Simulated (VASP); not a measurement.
# Band gap of Li2O at several levels of theory, part 2 of 2

How does the band gap of Li2O depend on the functional? The starting structure is a measured crystal structure from the Crystallography Open Database. Cell and atoms stay as given. Meshes and data sets differ where the inputs say so.

VASP 6.6.1.

Results so far: LDA 4.795 eV; PBE 4.972 eV; r2SCAN 5.666 eV.

## 5. Bands with TB-mBJ

Level of this step: TB-mBJ; plane waves and PAW (O, Li_sv) (VASP).

TB-mBJ is a local potential fitted to gaps: it costs far less than a hybrid but gives no energy. Its energies, forces and stress mean nothing.

INCAR reads:

```
SYSTEM = Li2O
PREC = Accurate
ENCUT = 580
EDIFF = 1E-06
NELM = 150
ISMEAR = 0
SIGMA = 0.03
LREAL = .FALSE.
ALGO = Normal
METAGGA = MBJ
LASPH = .TRUE.
NBANDS = 19
LORBIT = 11
LWAVE = .FALSE.
LCHARG = .FALSE.
KPAR = 4
```

POSCAR reads:

```
Li2O
1.0
    0.0000000000      2.3100000000      2.3100000000
    2.3100000000      0.0000000000      2.3100000000
    2.3100000000      2.3100000000      0.0000000000
O Li
1 2
Direct
    0.0000000000      0.0000000000      0.0000000000
    0.7500000000      0.7500000000      0.7500000000
    0.2500000000      0.2500000000      0.2500000000
```

KPOINTS reads:

```
Automatic mesh
0
Gamma
8 8 8
0 0 0
```

KPOINTS_OPT reads:

```
Line mode
10
Line-mode
Reciprocal
  0.00000000   0.00000000   0.00000000 GAMMA
  0.50000000   0.00000000   0.50000000 X

  0.50000000   0.00000000   0.50000000 X
  0.50000000   0.25000000   0.75000000 W

  0.50000000   0.25000000   0.75000000 W
  0.37500000   0.37500000   0.75000000 K

  0.37500000   0.37500000   0.75000000 K
  0.00000000   0.00000000   0.00000000 GAMMA

  0.00000000   0.00000000   0.00000000 GAMMA
  0.50000000   0.50000000   0.50000000 L

  0.50000000   0.50000000   0.50000000 L
  0.62500000   0.25000000   0.62500000 U

  0.62500000   0.25000000   0.62500000 U
  0.50000000   0.25000000   0.75000000 W

  0.50000000   0.25000000   0.75000000 W
  0.50000000   0.50000000   0.50000000 L

  0.50000000   0.50000000   0.50000000 L
  0.37500000   0.37500000   0.75000000 K

  0.62500000   0.25000000   0.62500000 U
  0.50000000   0.00000000   0.50000000 X
```

PAW data sets: O and Li_sv (PBE family, release 64).

Command:

```
> mpirun -np 4 vasp_std
```

Numbers of over 12 decimals in the logs are rounded to 6 here.

The program printed:

```text
[banner, memory and clock lines left out]
running    4 mpi-ranks, on    1 nodes
[...]
[... a notice as in an earlier step ...]

 LDA part: xc-table for (None), standard interpolation
 POSCAR, INCAR and KPOINTS ok, starting setup
[...]
entering main loop
       N       E                     dE             d eps       ncg     rms          rms(c)
DAV:   1     0.742672149025E+02    0.74267E+02   -0.55278E+03  1102   0.726E+02
DAV:   2     0.792824873869E+01   -0.66339E+02   -0.62928E+02  1409   0.192E+02
DAV:   3     0.306890389973E+01   -0.48593E+01   -0.47832E+01  1702   0.377E+01
DAV:   4     0.292529740797E+01   -0.14361E+00   -0.14350E+00  1352   0.678E+00
[...]
DAV:  59     0.702752933356E+01    0.30779E-05   -0.33097E-10   578   0.849E-05    0.344E-05
DAV:  60     0.702754768899E+01    0.18355E-04   -0.68222E-11   578   0.501E-05    0.142E-05
DAV:  61     0.702754701771E+01   -0.67127E-06   -0.63238E-11   569   0.420E-05
   1 F= 0.70275470E+01 E0= 0.70275470E+01  d E =-.634039E-55
 Start KPOINTS_OPT (optional k-point list driver)
k-point batch [1-29\100]
       N       E                     dE             ncg
DAV:   1    -0.346301408222E+04   -0.17185E+05     1110
DAV:   2    -0.545106850915E+04   -0.19881E+04     1400
DAV:   3    -0.567687632892E+04   -0.22581E+03     1833
DAV:   4    -0.568133470415E+04   -0.44584E+01     1335
DAV:   5    -0.568136547600E+04   -0.30772E-01     1361
DAV:   6    -0.568136583809E+04   -0.36209E-03     1402
DAV:   7    -0.568136584158E+04   -0.34907E-05     1302
DAV:   8    -0.568136584163E+04   -0.53387E-07      983
[...]
k-point batch [88-100\100]
       N       E                     dE             ncg
DAV:   1     0.678634858393E+04   -0.93805E+04      494
DAV:   2     0.591346318090E+04   -0.87289E+03      639
DAV:   3     0.580413569959E+04   -0.10933E+03      814
DAV:   4     0.580183809060E+04   -0.22976E+01      590
DAV:   5     0.580181956730E+04   -0.18523E-01      614
DAV:   6     0.580181936619E+04   -0.20110E-03      628
DAV:   7     0.580181936353E+04   -0.26599E-05      619
DAV:   8     0.580181936350E+04   -0.34619E-07      484
```

Elapsed: 68 s, on 4 MPI ranks of AMD EPYC 7R43, shared host; peak memory 0.52 GiB; 4 min of CPU time.

From OUTCAR (step 5):

```text
  Total       -8.2502847     -8.2502847     -8.2502847      0.0000000      0.0000000      0.0000000
  in kB     -536.1836696   -536.1836696   -536.1836696      0.0000000      0.0000000      0.0000000
  external PRESSURE =    -536.1836696 kB  Pullay stress =       0.0000000 kB

 POSITION                                       TOTAL-FORCE (eV/Angst)
 -----------------------------------------------------------------------------------
      0.00000      0.00000      0.00000         0.000000      0.000000      0.000000
      3.46500      3.46500      3.46500         0.000000      0.000000      0.000000
      1.15500      1.15500      1.15500        -0.000000     -0.000000     -0.000000
 -----------------------------------------------------------------------------------
    total drift:                                0.000000      0.000000      0.000000

  FREE ENERGIE OF THE ION-ELECTRON SYSTEM (eV)
  ---------------------------------------------------
  free  energy   TOTEN  =         7.0275470177 eV

  energy  without entropy=        7.0275470177  energy(sigma->0) =        7.02754702

[... 2 parts as in an earlier step ...]

[... 1 further part left out ...]
[key lines of the parts left out:]
E-fermi :   2.5536
```

TB-mBJ gives a direct gap of 7.522 eV. The least gap is +2.728 eV from that of LDA.

## 6. Bands with HSE06

HSE06 mixes in a quarter of exact exchange at short range, at far higher cost; in semiconductors this cures much of the gap error, while metals seldom gain. This run uses a 5×5×5 mesh. Its starting orbitals come from a semilocal run on the same mesh, not shown.

INCAR reads:

```
SYSTEM = Li2O
PREC = Accurate
ENCUT = 580
EDIFF = 1E-06
NELM = 100
ISMEAR = 0
SIGMA = 0.03
LREAL = .FALSE.
ALGO = Normal
LHFCALC = .TRUE.
AEXX = 0.25
GGA = PE
HFSCREEN = 0.2
LASPH = .TRUE.
NBANDS = 12
PRECFOCK = Fast
LORBIT = 11
LWAVE = .FALSE.
LCHARG = .FALSE.
KPAR = 4
```

POSCAR is that of step 5.

KPOINTS reads:

```
Automatic mesh
0
Gamma
5 5 5
0 0 0
```

KPOINTS_OPT is that of step 5.

Command:

```
> mpirun -np 4 vasp_std
```

The program printed:

```text
[banner, memory and clock lines left out]
running    4 mpi-ranks, on    1 nodes
[...]
LDA part: xc-table for (Slater+PW92), standard interpolation
 found WAVECAR, reading the header
 POSCAR, INCAR and KPOINTS ok, starting setup
[...]
reading WAVECAR
 the WAVECAR file was read successfully
 initial charge from wavefunction
 entering main loop
       N       E                     dE             d eps       ncg     rms          rms(c)
DAV:   1    -0.167433782677E+02   -0.16743E+02   -0.13656E+00   364   0.930E+00    0.904E-01
DAV:   2    -0.167304398758E+02    0.12938E-01   -0.52485E-02   244   0.231E+00    0.436E-01
DAV:   3    -0.167276643930E+02    0.27755E-02   -0.14381E-02   284   0.850E-01    0.328E-01
DAV:   4    -0.167264443688E+02    0.12200E-02   -0.88391E-04   340   0.287E-01    0.181E-01
[...]
DAV:   8    -0.167259043417E+02    0.65101E-05   -0.89193E-06   324   0.275E-02    0.172E-02
DAV:   9    -0.167259029285E+02    0.14132E-05   -0.23218E-06   304   0.169E-02    0.992E-03
DAV:  10    -0.167259028137E+02    0.11485E-06   -0.87655E-07   148   0.111E-02
   1 F= -.16725903E+02 E0= -.16725903E+02  d E =-.157436E-12
 Start KPOINTS_OPT (optional k-point list driver)
k-point batch [1-10\100]
       N       E                     dE             ncg
DAV:   1    -0.146669697855E+04   -0.41439E+04      240
DAV:   2    -0.212193646703E+04   -0.65524E+03      300
DAV:   3    -0.218331885748E+04   -0.61382E+02      404
DAV:   4    -0.218561552079E+04   -0.22967E+01      316
DAV:   5    -0.218564588930E+04   -0.30369E-01      304
DAV:   6    -0.218564643781E+04   -0.54850E-03      328
DAV:   7    -0.218564644240E+04   -0.45959E-05      296
DAV:   8    -0.218564644245E+04   -0.49887E-07      216
[...]
k-point batch [91-100\100]
       N       E                     dE             ncg
DAV:   1    -0.157271675760E+04   -0.71022E+04      240
DAV:   2    -0.215719482473E+04   -0.58448E+03      276
DAV:   3    -0.222698571082E+04   -0.69791E+02      468
DAV:   4    -0.222797990608E+04   -0.99420E+00      280
DAV:   5    -0.222798914706E+04   -0.92410E-02      280
DAV:   6    -0.222798924969E+04   -0.10263E-03      312
DAV:   7    -0.222798925150E+04   -0.18029E-05      316
DAV:   8    -0.222798925152E+04   -0.22575E-07      244
```

It took 6.5 min on 4 MPI ranks; peak memory 0.97 GiB; 26 min of CPU time.

Parts of OUTCAR (step 6):

```text
 POSITION                                       TOTAL-FORCE (eV/Angst)
 -----------------------------------------------------------------------------------
      0.00000      0.00000      0.00000        -0.000000      0.000000      0.000000
      3.46500      3.46500      3.46500        -0.000000     -0.000000      0.000000
      1.15500      1.15500      1.15500         0.000000      0.000000     -0.000000
 -----------------------------------------------------------------------------------
    total drift:                                0.000000      0.000000      0.000000

  FREE ENERGIE OF THE ION-ELECTRON SYSTEM (eV)
  ---------------------------------------------------
  free  energy   TOTEN  =       -16.7259028137 eV

  energy  without entropy=      -16.7259028137  energy(sigma->0) =      -16.72590281

[... 1 part as in an earlier step ...]

[... 2 further parts left out ...]
[key lines of the parts left out:]
E-fermi :   0.2516
```

HSE06 gives a least gap of 6.589 eV, and a least direct gap of 6.933 eV. The least gap is +1.794 eV from that of LDA, on another mesh, which alone can move a gap by some hundredths of an eV.

## 7. Bands with PBE0

PBE0 keeps a quarter of exact exchange at all ranges; it tends to overshoot small gaps. This run uses a 5×5×5 mesh. It starts from the orbitals of an earlier run, not shown.

INCAR, as its differences from that of step 6:

```diff
@@ -12,3 +12,2 @@
 GGA = PE
-HFSCREEN = 0.2
 LASPH = .TRUE.
@@ -16,2 +15,3 @@
 PRECFOCK = Fast
+HFRCUT = -1
 LORBIT = 11
```

POSCAR is that of step 6.

KPOINTS is that of step 6.

KPOINTS_OPT is that of step 6.

Command:

```
> mpirun -np 4 vasp_std
```

The program printed:

```text
[banner, memory and clock lines left out]
running    4 mpi-ranks, on    1 nodes
[...]
LDA part: xc-table for (Slater+PW92), standard interpolation
 found WAVECAR, reading the header
 POSCAR, INCAR and KPOINTS ok, starting setup
[...]
HFRCUT set to (new)   9.027395
 reading WAVECAR
 the WAVECAR file was read successfully
 initial charge from wavefunction
 entering main loop
       N       E                     dE             d eps       ncg     rms          rms(c)
DAV:   1    -0.176170509711E+02   -0.17617E+02   -0.13318E+00   364   0.926E+00    0.879E-01
DAV:   2    -0.176082852889E+02    0.87657E-02   -0.45810E-02   244   0.225E+00    0.442E-01
DAV:   3    -0.176046311013E+02    0.36542E-02   -0.16955E-02   284   0.944E-01    0.322E-01
DAV:   4    -0.176036412741E+02    0.98983E-03   -0.83035E-04   332   0.261E-01    0.192E-01
[...]
DAV:   8    -0.176030233943E+02    0.74764E-05   -0.10184E-05   348   0.267E-02    0.169E-02
DAV:   9    -0.176030216812E+02    0.17131E-05   -0.20078E-06   292   0.153E-02    0.996E-03
DAV:  10    -0.176030214054E+02    0.27580E-06   -0.84215E-07   124   0.113E-02
   1 F= -.17603021E+02 E0= -.17603021E+02  d E =-.513193E-61
 Start KPOINTS_OPT (optional k-point list driver)
k-point batch [1-10\100]
       N       E                     dE             ncg
DAV:   1    -0.150492289258E+04   -0.41821E+04      240
DAV:   2    -0.216984667520E+04   -0.66492E+03      300
DAV:   3    -0.223144266549E+04   -0.61596E+02      404
DAV:   4    -0.223376141900E+04   -0.23188E+01      316
DAV:   5    -0.223379128436E+04   -0.29865E-01      312
DAV:   6    -0.223379179124E+04   -0.50689E-03      328
DAV:   7    -0.223379179527E+04   -0.40262E-05      272
DAV:   8    -0.223379179532E+04   -0.52396E-07      216
[...]
k-point batch [91-100\100]
       N       E                     dE             ncg
DAV:   1    -0.161232793408E+04   -0.71418E+04      240
DAV:   2    -0.220508257436E+04   -0.59275E+03      276
DAV:   3    -0.227545707606E+04   -0.70375E+02      468
DAV:   4    -0.227645418071E+04   -0.99710E+00      280
DAV:   5    -0.227646319368E+04   -0.90130E-02      280
DAV:   6    -0.227646329469E+04   -0.10101E-03      312
DAV:   7    -0.227646329647E+04   -0.17843E-05      316
DAV:   8    -0.227646329650E+04   -0.23635E-07      244
```

Wall time 6.2 min (4 MPI ranks); peak memory 0.61 GiB; 25 min of CPU time.

OUTCAR, selected parts (step 7):

```text
 POSITION                                       TOTAL-FORCE (eV/Angst)
 -----------------------------------------------------------------------------------
      0.00000      0.00000      0.00000        -0.000000      0.000000     -0.000000
      3.46500      3.46500      3.46500         0.000000     -0.000000      0.000000
      1.15500      1.15500      1.15500        -0.000000     -0.000000     -0.000000
 -----------------------------------------------------------------------------------
    total drift:                               -0.000000     -0.000000     -0.000000

  FREE ENERGIE OF THE ION-ELECTRON SYSTEM (eV)
  ---------------------------------------------------
  free  energy   TOTEN  =       -17.6030214054 eV

  energy  without entropy=      -17.6030214054  energy(sigma->0) =      -17.60302141

[... 2 parts as in an earlier step ...]

[... 1 further part left out ...]
[key lines of the parts left out:]
E-fermi :   0.0714
```

PBE0 gives a least gap of 7.297 eV, and a least direct gap of 7.645 eV. The least gap is +2.502 eV from that of LDA, on another mesh, which alone can move a gap by some hundredths of an eV.

## 8. Bands with r2SCAN-EpsX

Here the share of exact exchange is set to the inverse of the computed dielectric constant, since screening weakens exchange. This run uses a 5×5×5 mesh. It starts from the orbitals of an earlier run, not shown.

INCAR, as its differences from that of step 7:

```diff
@@ -10,4 +10,4 @@
 LHFCALC = .TRUE.
-AEXX = 0.25
-GGA = PE
+AEXX = 0.342
+METAGGA = R2SCAN
 LASPH = .TRUE.
```

POSCAR is that of step 7.

KPOINTS is that of step 7.

KPOINTS_OPT is that of step 7.

Command:

```
> mpirun -np 4 vasp_std
```

The program printed:

```text
[banner, memory and clock lines left out]
running    4 mpi-ranks, on    1 nodes
[...]
[... a notice as in an earlier step ...]

 LDA part: xc-table for (None), standard interpolation
 found WAVECAR, reading the header
 POSCAR, INCAR and KPOINTS ok, starting setup
[...]
HFRCUT set to (new)   9.027395
 reading WAVECAR
 the WAVECAR file was read successfully
 initial charge from wavefunction
 entering main loop
       N       E                     dE             d eps       ncg     rms          rms(c)
DAV:   1    -0.204087628118E+02   -0.20409E+02   -0.23913E+00   240   0.136E+01    0.986E-01
DAV:   2    -0.204377747200E+02   -0.29012E-01   -0.24678E-01   300   0.484E+00    0.605E-01
DAV:   3    -0.204305870997E+02    0.71876E-02   -0.36507E-02   272   0.155E+00    0.390E-01
DAV:   4    -0.204309222893E+02   -0.33519E-03   -0.36286E-03   256   0.443E-01    0.280E-01
[...]
DAV:  16    -0.204311173752E+02   -0.21627E-05   -0.16650E-08   120   0.130E-03    0.318E-04
DAV:  17    -0.204311186026E+02   -0.12274E-05   -0.72888E-09   120   0.841E-04    0.191E-04
DAV:  18    -0.204311193104E+02   -0.70778E-06   -0.36941E-09   120   0.571E-04
   1 F= -.20431119E+02 E0= -.20431119E+02  d E =-.344518E-19
 Start KPOINTS_OPT (optional k-point list driver)
k-point batch [1-10\100]
       N       E                     dE             ncg
DAV:   1    -0.164500451514E+04   -0.43222E+04      240
DAV:   2    -0.235647261594E+04   -0.71147E+03      292
DAV:   3    -0.242147278425E+04   -0.65000E+02      404
DAV:   4    -0.242387025220E+04   -0.23975E+01      316
DAV:   5    -0.242389769308E+04   -0.27441E-01      312
DAV:   6    -0.242389806343E+04   -0.37035E-03      316
DAV:   7    -0.242389806714E+04   -0.37162E-05      284
DAV:   8    -0.242389806719E+04   -0.43965E-07      208
[...]
k-point batch [91-100\100]
       N       E                     dE             ncg
DAV:   1    -0.175767119171E+04   -0.72872E+04      240
DAV:   2    -0.239182895587E+04   -0.63416E+03      280
DAV:   3    -0.246625289269E+04   -0.74424E+02      456
DAV:   4    -0.246732419694E+04   -0.10713E+01      284
DAV:   5    -0.246733290500E+04   -0.87081E-02      280
DAV:   6    -0.246733300623E+04   -0.10124E-03      296
DAV:   7    -0.246733300807E+04   -0.18318E-05      304
DAV:   8    -0.246733300810E+04   -0.29450E-07      236
```

It took 7.3 min on 4 MPI ranks; peak memory 0.63 GiB.

OUTCAR, selected parts (step 8):

```text
 POSITION                                       TOTAL-FORCE (eV/Angst)
 -----------------------------------------------------------------------------------
      0.00000      0.00000      0.00000        -0.000000      0.000000     -0.000000
      3.46500      3.46500      3.46500        -0.000000     -0.000000     -0.000000
      1.15500      1.15500      1.15500         0.000000      0.000000      0.000000
 -----------------------------------------------------------------------------------
    total drift:                                0.000000      0.000000      0.000000

  FREE ENERGIE OF THE ION-ELECTRON SYSTEM (eV)
  ---------------------------------------------------
  free  energy   TOTEN  =       -20.4311193104 eV

  energy  without entropy=      -20.4311193104  energy(sigma->0) =      -20.43111931

[... 2 parts as in an earlier step ...]

[... 1 further part left out ...]
[key lines of the parts left out:]
E-fermi :  -0.9167
```

r2SCAN-EpsX gives a least gap of 8.528 eV, and a least direct gap of 8.944 eV. The least gap is +3.733 eV from that of LDA, on another mesh, which alone can move a gap by some hundredths of an eV.

## 9. Comparison

```csv
level,gap (eV),least direct gap (eV),mesh,core minutes
LDA,4.795,5.253,8×8×8,1.53
PBE,4.972,5.274,8×8×8,1.27
r2SCAN,5.666,6.085,8×8×8,5.47
TB-mBJ,7.522,7.522,8×8×8,4.53
HSE06,6.589,6.933,5×5×5,26.0
PBE0,7.297,7.645,5×5×5,24.9
r2SCAN-EpsX,8.528,8.944,5×5×5,29.2
```

Core minutes are wall time times ranks of the run shown, on a shared host.

## 10. What came out

| Item | Value |
| --- | --- |
| gap, LDA | 4.795 eV |
| gap, PBE | 4.972 eV |
| gap, r2SCAN | 5.666 eV |
| gap, TB-mBJ | 7.522 eV |
| gap, HSE06 | 6.589 eV |
| gap, PBE0 | 7.297 eV |
| gap, r2SCAN-EpsX | 8.528 eV |

What this shows: Without spin-orbit coupling the gap of Li2O runs from 4.795 eV (LDA) to 8.528 eV (r2SCAN-EpsX). HSE06 gives +1.62 eV from PBE, on another mesh, which alone can move a gap by some hundredths of an eV. TB-mBJ lies +0.93 eV from HSE06, on another mesh, which alone can move a gap by some hundredths of an eV. The levels disagree on whether the gap is direct; it is with TB-mBJ. These are gaps between Kohn-Sham or generalised Kohn-Sham levels of a static lattice, without excitons or temperature. Further runs on this material are not shown.

[Lines on the potential files, build, host, timing and source positions are cut from VASP's logs without a mark.]

[Logs are printed without paths, hosts, clocks, repeated set-up lines and the standing remarks that a program may print on its own settings, such as how far it seeks lower states.]

[Hosts, paths, dates, database ids (printed as entryN), source tags and the programs' standing remarks are cut or masked in the printed files.]
